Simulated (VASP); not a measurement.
# Lattice of MnAu2, functional by functional, part 2 of 2

How much does the relaxed cell of MnAu2 depend on the functional? The starting structure is a computed structure from the Materials Project. The first relaxation on each setting starts from this cell expanded by 3 % in volume.

VASP 6.6.1.

Results so far: PBEsol 15.97 Å³ an atom; LDA 15.46 Å³ an atom; PBE 16.87 Å³ an atom.

## (5) Relaxation with PBEsol + D3(BJ)

Level of this step: PBEsol with D3(BJ), spin-polarised from a ferromagnetic start (one magnetic atom a cell); plane waves and PAW (Au, Mn_pv) (VASP).

D3 with Becke-Johnson damping keeps a finite attraction at short range. This run starts from the cell of an earlier relaxation, which isn't shown; the restart sets up the plane waves anew.

File INCAR:

```
SYSTEM = MnAu2
PREC = Accurate
ENCUT = 450
EDIFF = 1E-06
NELM = 100
ISMEAR = 1
SIGMA = 0.15
LREAL = .FALSE.
ALGO = Normal
GGA = PS
IVDW = 12
NBANDS = 28
ISPIN = 2
MAGMOM = 0 0 4
LASPH = .TRUE.
LMAXMIX = 4
LORBIT = 11
LWAVE = .FALSE.
LCHARG = .FALSE.
KPAR = 4
IBRION = 2
NSW = 50
ISIF = 3
EDIFFG = -0.006
```

File POSCAR:

```
MnAu2
1.0
   -1.6491693635      1.6491693635      4.2652177806
    1.6491693635     -1.6491693635      4.2652177806
    1.6491693635      1.6491693635     -4.2652177806
Au Mn
2 1
Direct
    0.3390603847      0.3390603847      0.0000000000
    0.6609396153      0.6609396153      0.0000000000
    0.0000000000      0.0000000000      0.0000000000
```

File KPOINTS:

```
Automatic mesh
0
Gamma
14 14 14
0 0 0
```

PAW data sets: Au and Mn_pv (PBE family, release 64).

Launch:

```
$ mpirun -np 4 vasp_std
```

Output:

```text
[banner, memory and clock lines left out]
running    4 mpi-ranks, on    1 nodes
[...]
[... a notice as in an earlier step ...]

 LDA part: xc-table for (Slater+PW92), standard interpolation
 POSCAR, INCAR and KPOINTS ok, starting setup
[...]
entering main loop
       N       E                     dE             d eps       ncg     rms          rms(c)
DAV:   1     0.279004361253E+03    0.27900E+03   -0.16776E+04 27808   0.122E+03
DAV:   2    -0.836604697104E+01   -0.28737E+03   -0.27036E+03 27864   0.341E+02
DAV:   3    -0.192249923994E+02   -0.10859E+02   -0.10700E+02 30304   0.742E+01
DAV:   4    -0.193342095676E+02   -0.10922E+00   -0.10917E+00 30748   0.730E+00
[...]
DAV:  11    -0.177082337755E+02   -0.37301E-03   -0.10051E-03 29368   0.326E-01    0.743E-02
DAV:  12    -0.177082577773E+02   -0.24002E-04   -0.12933E-04 29828   0.860E-02    0.357E-02
DAV:  13    -0.177082576115E+02    0.16575E-06   -0.74472E-06 30336   0.210E-02
   1 F= -.19273843E+02 E0= -.19273579E+02  d E =-.192738E+02  mag=     3.9102
[...]
DAV:   6    -0.177042209149E+02    0.11850E-05   -0.88463E-06 29304   0.327E-02    0.725E-03
DAV:   7    -0.177042206312E+02    0.28371E-06   -0.12600E-06 18276   0.128E-02
   2 F= -.19273737E+02 E0= -.19273474E+02  d E =0.105538E-03  mag=     3.9059
 trial-energy change:    0.000106  1 .order    0.000061   -0.000129    0.000251
 step:   0.2188(harm=  0.3396)  dis= 0.00005  next Energy=   -19.273856 (dE=-0.136E-04)
[...]
N       E                     dE             d eps       ncg     rms          rms(c)
DAV:   1    -0.177093895983E+02   -0.51687E-02   -0.26848E-02 29500   0.160E+00    0.372E-01
DAV:   2    -0.177077969551E+02    0.15926E-02   -0.61320E-03 29296   0.989E-01    0.352E-01
DAV:   3    -0.177074391682E+02    0.35779E-03   -0.10919E-03 29424   0.557E-01    0.124E-01
DAV:   4    -0.177074085480E+02    0.30620E-04   -0.12547E-04 29464   0.119E-01    0.560E-02
DAV:   5    -0.177074025942E+02    0.59538E-05   -0.89099E-06 30140   0.291E-02    0.281E-02
DAV:   6    -0.177074012668E+02    0.13273E-05   -0.53910E-06 29272   0.264E-02    0.530E-03
DAV:   7    -0.177074011531E+02    0.11376E-06   -0.75843E-07 14692   0.971E-03
   3 F= -.19273845E+02 E0= -.19273581E+02  d E =-.256799E-05  mag=     3.9095
[...]
reached required accuracy - stopping structural energy minimisation
```

The job ended after 2.6 min (4 MPI ranks of Intel Xeon 6975P-C (Granite Rapids), shared host; peak memory 2.1 GiB; 10 min of CPU time).

From OUTCAR (step 5):

```text
 Edisp (eV)   -1.56952

 Edisp (eV)   -1.56644

  Total       0.01141     0.01141     0.01799     0.00000    -0.00000     0.00000
  in kB       0.39433     0.39433     0.62161     0.00000    -0.00000     0.00000
  external pressure =        0.47 kB  Pullay stress =        0.00 kB

 POSITION                                       TOTAL-FORCE (eV/Angst)
 -----------------------------------------------------------------------------------
      0.00000      0.00000      2.89190         0.000000     -0.000000      0.002525
      0.00000      0.00000      5.63711        -0.000000      0.000000     -0.002525
      0.00000      0.00000      0.00000        -0.000000     -0.000000     -0.000000
 -----------------------------------------------------------------------------------
    total drift:                               -0.000000     -0.000000      0.000000

  FREE ENERGIE OF THE ION-ELECTRON SYSTEM (eV)
  ---------------------------------------------------
  free  energy   TOTEN  =       -19.2738453809 eV

  energy  without entropy=      -19.2730522725  energy(sigma->0) =      -19.27358101

 magnetization (x)
# of ion       s       p       d       tot
------------------------------------------
    1       -0.033  -0.028   0.102   0.041
    2       -0.033  -0.028   0.102   0.041
    3        0.024   0.015   3.686   3.724
--------------------------------------------------
tot         -0.042  -0.041   3.889   3.807

[... 2 parts as in an earlier step ...]

[... 2 further parts left out ...]
[key lines of the parts left out:]
E-fermi :   9.6829
```

With PBEsol + D3(BJ) the relaxed cell holds 15.459 Å³ an atom, -7.72 % against the starting cell, with a = 3.298 Å and c = 8.529 Å. That is -3.21 % from PBEsol.

## (6) Relaxation with r2SCAN

r2SCAN adds the kinetic-energy density, costs more than a GGA and is run with LASPH. This run starts from the cell of an earlier relaxation, which isn't shown; the restart sets up the plane waves anew.

INCAR, as its differences from that of step 5:

```diff
@@ -9,4 +9,4 @@
 ALGO = Normal
-GGA = PS
-IVDW = 12
+METAGGA = R2SCAN
+LASPH = .TRUE.
 NBANDS = 28
@@ -14,3 +14,2 @@
 MAGMOM = 0 0 4
-LASPH = .TRUE.
 LMAXMIX = 4
```

File POSCAR:

```
MnAu2
1.0
   -1.6940317029      1.6940317029      4.3762622239
    1.6940317029     -1.6940317029      4.3762622239
    1.6940317029      1.6940317029     -4.3762622239
Au Mn
2 1
Direct
    0.3396803240      0.3396803240      0.0000000000
    0.6603196760      0.6603196760      0.0000000000
    0.0000000000      0.0000000000      0.0000000000
```

KPOINTS is that of step 5.

Launch:

```
$ mpirun -np 4 vasp_std
```

Output:

```text
[banner, memory and clock lines left out]
running    4 mpi-ranks, on    1 nodes
[...]
[... a notice as in an earlier step ...]

 LDA part: xc-table for (None), standard interpolation
 POSCAR, INCAR and KPOINTS ok, starting setup
[...]
entering main loop
       N       E                     dE             d eps       ncg     rms          rms(c)
DAV:   1     0.175083882446E+03    0.17508E+03   -0.17192E+04 27840   0.123E+03
DAV:   2    -0.116760674669E+03   -0.29184E+03   -0.27425E+03 27892   0.344E+02
DAV:   3    -0.127738458672E+03   -0.10978E+02   -0.10831E+02 30504   0.753E+01
DAV:   4    -0.127860604658E+03   -0.12215E+00   -0.12209E+00 30612   0.770E+00
[...]
DAV:  15    -0.116934585711E+03    0.40001E-05   -0.10356E-06 19908   0.903E-03    0.394E-03
DAV:  16    -0.116934583921E+03    0.17898E-05   -0.48205E-07 15868   0.511E-03    0.124E-03
DAV:  17    -0.116934583294E+03    0.62709E-06   -0.10219E-07 14604   0.245E-03
   1 F= -.11693458E+03 E0= -.11693447E+03  d E =-.116935E+03  mag=     4.2018
[...]
reached required accuracy - stopping structural energy minimisation
```

Elapsed: 6.5 min, on 4 MPI ranks; peak memory 2.3 GiB.

OUTCAR, selected parts (step 6):

```text
  Total       -0.0174943     -0.0174943      0.0049525      0.0000000     -0.0000000     -0.0000000
  in kB       -0.5579563     -0.5579563      0.1579540      0.0000000     -0.0000000     -0.0000000
  external PRESSURE =      -0.3193196 kB  Pullay stress =       0.0000000 kB

 POSITION                                       TOTAL-FORCE (eV/Angst)
 -----------------------------------------------------------------------------------
      0.00000      0.00000      2.97306         0.000000     -0.000000     -0.001304
      0.00000      0.00000      5.77946        -0.000000     -0.000000      0.001304
      0.00000      0.00000      0.00000         0.000000      0.000000     -0.000000
 -----------------------------------------------------------------------------------
    total drift:                               -0.000000     -0.000000     -0.000000

  FREE ENERGIE OF THE ION-ELECTRON SYSTEM (eV)
  ---------------------------------------------------
  free  energy   TOTEN  =      -116.9345832940 eV

  energy  without entropy=     -116.9342547142  energy(sigma->0) =     -116.93447377

 magnetization (x)
# of ion       s       p       d       tot
------------------------------------------
    1       -0.042  -0.035   0.085   0.008
    2       -0.042  -0.035   0.085   0.008
    3        0.031   0.021   4.066   4.118
--------------------------------------------------
tot         -0.053  -0.050   4.237   4.134

[... 2 parts as in an earlier step ...]

[... 2 further parts left out ...]
[key lines of the parts left out:]
E-fermi :   8.6588
```

With r2SCAN the relaxed cell holds 16.745 Å³ an atom, -0.04 % against the starting cell, with a = 3.388 Å and c = 8.753 Å. That is +4.84 % from PBEsol.

## (7) Comparison

| level | volume (Å³/atom) | against the starting cell (%) | a (Å) | c (Å) | pressure left (GPa) | core minutes |
| --- | --- | --- | --- | --- | --- | --- |
| PBEsol | 15.972 | -4.66 | 3.337 | 8.6058 | 0.02 | 45.1 |
| LDA | 15.457 | -7.73 | 3.3071 | 8.4795 | -0.02 | 57.7 |
| PBE | 16.869 | 0.7 | 3.3953 | 8.78 | -0.03 | 27.5 |
| PBEsol + D3(BJ) | 15.459 | -7.72 | 3.2977 | 8.529 | 0.05 | 40.2 |
| r2SCAN | 16.745 | -0.04 | 3.3881 | 8.7525 | -0.03 | 112.0 |

Core minutes are wall time times ranks, summed over the relaxations behind a row (those for a bulk modulus apart), on shared hosts.

## (8) Outcome

```yaml
volume_pbesol: 15.97 Å³/atom
volume_lda: 15.46 Å³/atom
volume_pbe: 16.87 Å³/atom
volume_pbesol_d3_bj: 15.46 Å³/atom
volume_r2scan: 16.74 Å³/atom
```

In words: Across 5 levels the volume of MnAu2 spans 9.1 %, from 15.46 Å³ an atom (LDA) to 16.87 Å³ (PBE). Adding D3(BJ) to PBEsol changes the volume by -3.2 %. Spin-orbit coupling is left out of all runs, which can matter with elements this heavy. The largest site moment differs between levels, from 3.59 to 4.12 μB, which bears on the volume too. All runs keep the symmetry of the start, so they can't find a distortion of lower symmetry. Further runs on this material are not shown.

[Lines on the potential files, build, host, timing and source positions are cut from VASP's logs without a mark.]

[Logs are printed without paths, hosts, clocks, repeated set-up lines and the standing remarks that a program may print on its own settings, such as how far it seeks lower states.]

[Hosts, paths, dates, database ids (printed as entryN), source tags and the programs' standing remarks are cut or masked in the printed files.]
